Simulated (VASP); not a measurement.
# CdAg (P4/mmm) in VASP: notebook

CdAg is run at these levels: r2SCAN; tasks: single point.

Program: VASP 6.6.1. These are calculated values, not measurements. Logs are shortened: lines on timing, memory, paths and dates and some standing lists are left out, and cuts for length are marked.

**1. The cell of the first run**

Symmetry: P4/mmm, No. 123, tetragonal system. The conventional cell has a = 3.430 Å, b = 3.430 Å, c = 3.280 Å, α = 90.00°, β = 90.00°, γ = 90.00°. Cd (site symmetry 4/mmm) has 8 Ag at 2.93 Å and 6 Cd at 3.28 to 3.43 Å within 3.9 Å. Within 3.9 Å of Ag (site symmetry 4/mmm) lie 8 Cd at 2.93 Å and 6 Ag at 3.28 to 3.43 Å.

**2. Single point, r2SCAN (strain +0.030 along x and y, -0.015 along z)**

The input, POSCAR:

```
CdAg
1.0
    3.4299000000      0.0000000000      0.0000000000
    0.0000000000      3.4299000000      0.0000000000
    0.0000000000      0.0000000000      3.2800500000
Cd Ag
1 1
Direct
    0.5000000000      0.5000000000      0.5000000000
    0.0000000000      0.0000000000      0.0000000000
```

The input, INCAR.step1:

```
SYSTEM = CdAg
  PREC = Accurate
  ENCUT = 520
  ISMEAR = 0
  SIGMA = 0.15
  LREAL = .FALSE.
  LASPH = .TRUE.
  NELM = 100
  NBANDS = 18
  GGA = PE
  ALGO = Normal
  EDIFF = 1E-4
  LWAVE = .TRUE.
  LCHARG = .FALSE.
```

The input, INCAR.step2:

```
SYSTEM = CdAg
  PREC = Accurate
  ENCUT = 520
  EDIFF = 1E-7
  ISMEAR = 0
  SIGMA = 0.15
  LREAL = .FALSE.
  LASPH = .TRUE.
  NELM = 100
  ALGO = Normal
  ISIF = 2
  LWAVE = .FALSE.
  LCHARG = .FALSE.
  METAGGA = R2SCAN
  LMIXTAU = .TRUE.
  NBANDS = 18
  ISTART = 1
```

The input, KPOINTS:

```
Automatic mesh
0
G
  14 14 14
  0 0 0
```

Potentials or basis: VASP PAW PBE potentials, release 64 (Cd, Ag).

Command:

```sh
> cat potpaw_PBE.64/Cd/POTCAR potpaw_PBE.64/Ag/POTCAR > POTCAR
> cp INCAR.step1 INCAR
> mpirun -np 1 vasp_std > vasp.out
> cp INCAR.step2 INCAR
> mpirun -np 1 vasp_std > vasp.out
```

OUTCAR:

```text
SYSTEM = CdAg
   PREC = Accurate
   ENCUT = 520
   EDIFF = 1E-7
   ISMEAR = 0
   LREAL = .FALSE.
   LASPH = .TRUE.
   NELM = 100
   ISIF = 2
   METAGGA = R2SCAN
   ISTART = 1

 ion  position               nearest neighbor table
   1  0.500  0.500  0.500-   2 2.93   2 2.93   2 2.93   2 2.93   2 2.93   2 2.93   2 2.93   2 2.93

   2  0.000  0.000  0.000-   1 2.93   1 2.93   1 2.93   1 2.93   1 2.93   1 2.93   1 2.93   1 2.93

  LATTYP: Found a simple tetragonal cell.
 ALAT       =     3.4299000000
 C/A-ratio  =     0.9563106796

  Lattice vectors:

 A1 = (   3.4299000000,   0.0000000000,   0.0000000000)
 A2 = (   0.0000000000,   3.4299000000,   0.0000000000)
 A3 = (   0.0000000000,   0.0000000000,   3.2800500000)

Analysis of symmetry for initial positions (statically):
=====================================================================
 Subroutine PRICEL returns:
 Original cell was already a primitive cell.

 Routine SETGRP: Setting up the symmetry group for a
 simple tetragonal supercell.

 Subroutine GETGRP returns: Found 16 space group operations
 (whereof 16 operations were pure point group operations)
 out of a pool of 16 trial point group operations.

The static configuration has the point symmetry D_4h.

Analysis of symmetry for dynamics (positions and initial velocities):
=====================================================================
 Subroutine PRICEL returns:
 Original cell was already a primitive cell.

 Routine SETGRP: Setting up the symmetry group for a
 simple tetragonal supercell.

 Subroutine GETGRP returns: Found 16 space group operations
 (whereof 16 operations were pure point group operations)
 out of a pool of 16 trial point group operations.

The dynamic configuration has the point symmetry D_4h.

 Subroutine INISYM returns: Found 16 space group operations
 (whereof 16 operations are pure point group operations),
 and found     1 'primitive' translations

----------------------------------------------------------------------------------------

                                     Primitive cell

  volume of cell :      38.5872

  direct lattice vectors                    reciprocal lattice vectors
     3.429900000  0.000000000  0.000000000     0.291553690  0.000000000  0.000000000
     0.000000000  3.429900000  0.000000000     0.000000000  0.291553690  0.000000000
     0.000000000  0.000000000  3.280050000     0.000000000  0.000000000  0.304873401

  length of vectors
     3.429900000  3.429900000  3.280050000     0.291553690  0.291553690  0.304873401

  position of ions in fractional coordinates (direct lattice)
     0.500000000  0.500000000  0.500000000
     0.000000000  0.000000000  0.000000000

  ion indices of the primitive-cell ions
   primitive index   ion index
                 1           1
                 2           2

----------------------------------------------------------------------------------------

 KPOINTS: Automatic mesh

Automatic generation of k-mesh.
 Grid dimensions read from file:
 generate k-points for:   14   14   14

 Generating k-lattice:

  Cartesian coordinates                     Fractional coordinates (reciprocal lattice)
     0.020825264  0.000000000  0.000000000     0.071428571  0.000000000  0.000000000
     0.000000000  0.020825264  0.000000000     0.000000000  0.071428571  0.000000000
     0.000000000  0.000000000  0.021776672     0.000000000  0.000000000  0.071428571

  Length of vectors
     0.020825264  0.020825264  0.021776672

  Shift w.r.t. Gamma in fractional coordinates (k-lattice)
     0.000000000  0.000000000  0.000000000

 Subroutine IBZKPT returns following result:
 ===========================================

 Found    288 irreducible k-points:

 Following reciprocal coordinates:
            Coordinates               Weight
  0.000000  0.000000  0.000000      1.000000
  0.071429  0.000000  0.000000      4.000000
  0.142857  0.000000  0.000000      4.000000
  0.214286  0.000000  0.000000      4.000000
  0.285714  0.000000  0.000000      4.000000
  0.357143  0.000000  0.000000      4.000000
[... 16 lines left out ...]
  0.285714  0.214286  0.000000      8.000000
  0.357143  0.214286  0.000000      8.000000
 [... further k-points ...]
   k-points           NKPTS =    288   k-points in BZ     NKDIM =    288   number of bands    NBANDS=     18
   number of dos      NEDOS =    301   number of ions     NIONS =      2
   total plane-waves  NPLWV =  18816
   dimension x,y,z NGX =    28 NGY =   28 NGZ =   24
   dimension x,y,z NGXF=    56 NGYF=   56 NGZF=   48
   ions per type =               1   1
   NGX,Y,Z   is equivalent  to a cutoff of  13.57, 13.57, 12.16 a.u.
   NGXF,Y,Z  is equivalent  to a cutoff of  27.14, 27.14, 24.33 a.u.
 SYSTEM =  CdAg
   PREC   = accura    normal or accurate (medium, high low for compatibility)
   ISTART =      1    job   : 0-new  1-cont  2-samecut
   ICHARG =      0    charge: 1-file 2-atom 10-const
   ISPIN  =      1    spin polarized calculation?
   LNONCOLLINEAR =      F non collinear calculations
   LSORBIT =      F    spin-orbit coupling
   LASPH  =      T    aspherical Exc in radial PAW
   ENCUT  =  520.0 eV  38.22 Ry    6.18 a.u.   6.38  6.38  6.10*2*pi/ulx,y,z
   NELM   =    100;   NELMIN=  2; NELMDL=  0     # of ELM steps
   EDIFF  = 0.1E-06   stopping-criterion for ELM
   LREAL  =      F    real-space projection
   EDIFFG = 0.1E-05   stopping-criterion for IOM
   NSW    =      0    number of steps for IOM
   IBRION =     -1    ionic relax: 0-MD 1-quasi-New 2-CG
   NFREE  =      0    steps in history (QN), initial steepest desc. (CG)
   ISIF   =      2    stress and relaxation
   ISYM   =      2    0-nonsym 1-usesym 2-fastsym
   POTIM  = 0.5000    time-step for ionic-motion
   TEBEG  =    0.0;   TEEND  =   0.0 temperature during run
   PSTRESS=    0.0 pullay stress
   NELECT =      23.0000    total number of electrons
   NUPDOWN=      -1.0000    fix difference up-down
   EMIN   =  10.00;   EMAX   =-10.00  energy-range for DOS
   EFERMI =   0.00;   METHOD = LEGACY
   ISMEAR =     0;   SIGMA  =   0.15  broadening in eV -4-tet -1-fermi 0-gaus
   EFERMI_NEDOS =   21; number of points for ismear=-14 and -15
   IALGO  =     38    algorithm
   IMIX   =      4    mixing-type and parameters
     AMIX     =   0.40;   BMIX     =  1.00
     AMIX_MAG =   1.60;   BMIX_MAG =  1.00
  volume/ion in A,a.u.               =      19.29       130.20
  Fermi-wavevector in a.u.,A,eV,Ry     =   1.377748  2.603565 25.826420  1.898188
  Thomas-Fermi vector in A             =   2.502872
   LORBIT       =      0    0 simple, 1 ext, 2 COOP (PROOUT), +10 PAW based schemes
   METAGGA = R2SCAN    functional components
   LHFCALC =     F    Hartree Fock is set to
   AEXX    =    0.0000 exact exchange contribution
   IVDW    =     0    specifies the selected vdW correction
   LEPSILON=     F    determine dielectric tensor
   LRPA    =     F    only Hartree local field effects (RPA)
 non-spin polarized calculation
 Gauss-broadening in eV      SIGMA  =   0.15
  energy-cutoff  :      520.00
  volume of cell :       38.59
 maximum number of plane-waves:      1056
 NGX is ok and might be reduce to    28
   NGX = 13   NGY = 13   NGZ = 13

 number of electron      23.0000000 magnetization

 Free energy of the ion-electron system (eV)
  ---------------------------------------------------
  ext. energy  EPLUGINS =         0.00000000
  ---------------------------------------------------
  free energy    TOTEN  =       -41.57047757 eV

  energy without entropy =      -41.56501072  energy(sigma->0) =      -41.56774415

 E-fermi :   5.3974     XC(G=0): -12.3895

 val. band max:        5.3933787094   @ k =   0.5000   0.5000   0.2143
 cond. band min:       5.4014388595   @ k =   0.3571   0.0714   0.3571
 fundamental gap:      0.0080601502
 Fermi energy:         5.3974471656

 k-point     1 :       0.0000    0.0000    0.0000
  band No.  band energies     occupation
      1      -4.4335      2.00000
      2      -4.3807      2.00000
      3      -3.7981      2.00000
      4      -3.7273      2.00000
      5      -3.7273      2.00000
      6      -3.3914      2.00000
[... 10 lines left out ...]
     17      16.7770      0.00000
     18      22.5147      0.00000

 k-point     2 :       0.0714    0.0000    0.0000
  band No.  band energies     occupation
      1      -4.4228      2.00000
      2      -4.3599      2.00000
      3      -3.8029      2.00000
      4      -3.7324      2.00000
      5      -3.7228      2.00000
      6      -3.3138      2.00000
[... 10 lines left out ...]
     17      16.8004      0.00000
     18      22.1641      0.00000

 k-point     3 :       0.1429    0.0000    0.0000
  band No.  band energies     occupation
      1      -4.3956      2.00000
      2      -4.3000      2.00000
      3      -3.8163      2.00000
      4      -3.7464      2.00000
      5      -3.7100      2.00000
      6      -3.0810      2.00000
[... 10 lines left out ...]
     17      17.7538      0.00000
     18      21.3811      0.00000

 k-point     4 :       0.2143    0.0000    0.0000
  band No.  band energies     occupation
      1      -4.3583      2.00000
      2      -4.2134      2.00000
      3      -3.8354      2.00000
      4      -3.7665      2.00000
      5      -3.6914      2.00000
      6      -2.6963      2.00000
[... 375 lines left out ...]
      4      -3.8164      2.00000
      5      -3.7149      2.00000
      6      -1.9914      2.00000
[... 10 lines left out ...]
     17      19.8317      0.00000
     18      20.5761      0.00000

 k-point    23 :       0.2857    0.2143    0.0000
  band No.  band energies     occupation
      1      -4.2631      2.00000
      2      -4.0353      2.00000
      3      -3.9439      2.00000
      4      -3.8412      2.00000
      5      -3.7325      2.00000
      6      -1.5184      2.00000
[... 10 lines left out ...]
     17      20.1201      0.00000
     18      20.4515      0.00000

 k-point    24 :       0.3571    0.2143    0.0000
  band No.  band energies     occupation
      1      -4.2391      2.00000
      2      -4.0839      2.00000
      3      -3.8619      2.00000
      4      -3.8545      2.00000
      5      -3.7503      2.00000
      6      -1.0276      2.00000
[... 10 lines left out ...]
     17      19.4479      0.00000
     18      19.7930      0.00000

 [... further k-points ...]

------------------------ aborting loop because EDIFF is reached ----------------------------------------

  FORCE on cell =-STRESS in cart. coord.  units (eV):
  Direction    XX          YY          ZZ          XY          YZ          ZX
  --------------------------------------------------------------------------------------
  -------------------------------------------------------------------------------------
  Total       -0.5385643     -0.5385643     -0.4179837      0.0000000     -0.0000000     -0.0000000
  in kB      -22.3616966    -22.3616966    -17.3550778      0.0000000     -0.0000000     -0.0000000
  external PRESSURE =     -20.6928236 kB  Pullay stress =       0.0000000 kB

 VOLUME and BASIS-vectors are now :
 -----------------------------------------------------------------------------
  energy-cutoff  :      520.00
  volume of cell :       38.59
      direct lattice vectors                 reciprocal lattice vectors
     3.429900000  0.000000000  0.000000000     0.291553690  0.000000000  0.000000000
     0.000000000  3.429900000  0.000000000     0.000000000  0.291553690  0.000000000
     0.000000000  0.000000000  3.280050000     0.000000000  0.000000000  0.304873401

 POSITION                                       TOTAL-FORCE (eV/Angst)
 -----------------------------------------------------------------------------------
      1.71495      1.71495      1.64003         0.000000      0.000000      0.000000
      0.00000      0.00000      0.00000         0.000000      0.000000      0.000000
 -----------------------------------------------------------------------------------
    total drift:                                0.000000      0.000000      0.000000

  FREE ENERGIE OF THE ION-ELECTRON SYSTEM (eV)
  ---------------------------------------------------
  free  energy   TOTEN  =       -41.5704775686 eV

  energy  without entropy=      -41.5650107219  energy(sigma->0) =      -41.56774415
```

Wall time 11 min (1 thread of Intel Xeon 8259CL, shared host); peak memory 0.33 GiB.

Results:

* Free energy: -41.5705 eV
* Pressure: -2.1 GPa
* Band gap on the k mesh: zero (an odd number of electrons rules out a gap without spin polarisation)

Caveat: the cell differs from its parent crystal (strain +0.030 along x and y, -0.015 along z); the PAW data sets were made with another functional, which shifts forces and pressure a little.

(Continued in part 2 of 2.)

The gap in the log of VASP goes by the Fermi energy; the results here count the filled bands.